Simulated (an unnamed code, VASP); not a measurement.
Given: the input of a run of the unnamed code on BaTaCuO5.

The input input.yaml:

```yaml
crystal:
  lattice:
    - [3.805335, 0.0, 0.0]
    - [0.0, 3.805335, 0.0]
    - [0.0, 0.0, 9.172854]
  atoms:
    - { symbol: Ta, position: [0.0, 0.0, 0.708395] }
    - { symbol: Ba, position: [0.5, 0.5, 0.029303] }
    - { symbol: Cu, position: [0.0, 0.0, 0.275306] }
    - { symbol: O, position: [0.0, 0.0, 0.912297] }
    - { symbol: O, position: [0.0, 0.5, 0.235675] }
    - { symbol: O, position: [0.5, 0.0, 0.235675] }
    - { symbol: O, position: [0.0, 0.5, 0.66361] }
    - { symbol: O, position: [0.5, 0.0, 0.66361] }
hamiltonian:
  xc: pbe
  pseudopotentials: { kind: paw }
kpoints:
  mp_grid: { grid: [7, 7, 3] }
scf:
  occupations: { method: fermi_dirac, width: 0.05 }
output:
  forces: true
  stress: true
  eigenvalues: true
```

Potentials or basis: unnamed-code PAW.

Launch:

```console
$ dft run input.yaml --threads 4 --pin off --max-ram 10240MiB --backend cpu --events-out ev --progress --plain --runs-dir out
```

Task: Set up the same calculation for VASP 6.6.1. Potentials there: VASP PAW PBE potentials, release 64 (Ta_pv, Ba_sv, Cu, O).

Result: As run (the cutoff follows the program's own potentials):

INCAR

```
SYSTEM = BaTaCuO5
  PREC = Accurate
  ENCUT = 520
  EDIFF = 1E-7
  ISMEAR = -1
  SIGMA = 0.05
  LREAL = .FALSE.
  LASPH = .TRUE.
  NELM = 80
  ALGO = Normal
  ISIF = 2
  LWAVE = .FALSE.
  LCHARG = .FALSE.
  GGA = PE
  NBANDS = 41
```

Contents of KPOINTS:

```
Automatic mesh
0
G
  7 7 3
  0 0 0
```

The input POSCAR:

```
BaTaCuO5
1.0
    3.8053350000      0.0000000000      0.0000000000
    0.0000000000      3.8053350000      0.0000000000
    0.0000000000      0.0000000000      9.1728540000
Ta Ba Cu O
1 1 1 5
Direct
    0.0000000000      0.0000000000      0.7083950000
    0.5000000000      0.5000000000      0.0293030000
    0.0000000000      0.0000000000      0.2753060000
    0.0000000000      0.0000000000      0.9122970000
    0.0000000000      0.5000000000      0.2356750000
    0.5000000000      0.0000000000      0.2356750000
    0.0000000000      0.5000000000      0.6636100000
    0.5000000000      0.0000000000      0.6636100000
```

Potentials or basis: VASP PAW PBE potentials, release 64 (Ta_pv, Ba_sv, Cu, O).

Run with:

```sh
$ cat potpaw_PBE.64/Ta_pv/POTCAR potpaw_PBE.64/Ba_sv/POTCAR potpaw_PBE.64/Cu/POTCAR potpaw_PBE.64/O/POTCAR > POTCAR
$ mpirun -np 1 vasp_std > vasp.out
```

Both were run:

|  | VASP | unnamed code | unnamed code less VASP |
| --- | --- | --- | --- |
| gap on the k mesh at the Fermi level (eV) | none | none | - |
| pressure (GPa) | -0.3 | -1.4 | -1.11 |
| largest component of the traceless stress (GPa) | 0.20 | 0.04 | -0.168 |
| rms of the force components (eV/Å) | 0.048 | 0.106 | +0.0586 |

Atom by atom the forces differ by 0.062 eV/Å (rms over components). A gap of «none» marks a metal or a gap that the smearing closes. The two sets of potentials don't hold the same shells in valence.

Caveats: the run has no spin polarisation; semilocal functionals often make such compounds metallic where correlation or magnetic order opens a gap, which also shifts bond lengths; the pressure holds a Pulay correction of +0.5 GPa for the finite cutoff (unnamed code). With open d or f shells a metallic result of PBE can be an artefact of self-interaction; +U or a hybrid may open a gap. Spin-orbit coupling is left out, which matters for the levels of Ba, Ta.

How long it took:

|  | unnamed code | VASP |
| --- | --- | --- |
| wall time | 4.1 s | not given |
| run on | 4 threads | 1 core |
| processor | Arm Neoverse V1 | Intel Xeon Platinum 8488C (Sapphire Rapids) |
| launch command | `dft run input.yaml --threads 4 --pin off --max-ram 10240MiB --backend cpu --events-out ev --progress --plain --runs-dir out` | `mpirun -np 1 vasp_std > vasp.out` |

Each run was timed once on a host shared with other jobs, which can slow it. A run may also have computed things that aren't shown. The unnamed code was a development build. These times show the scale of the cost.
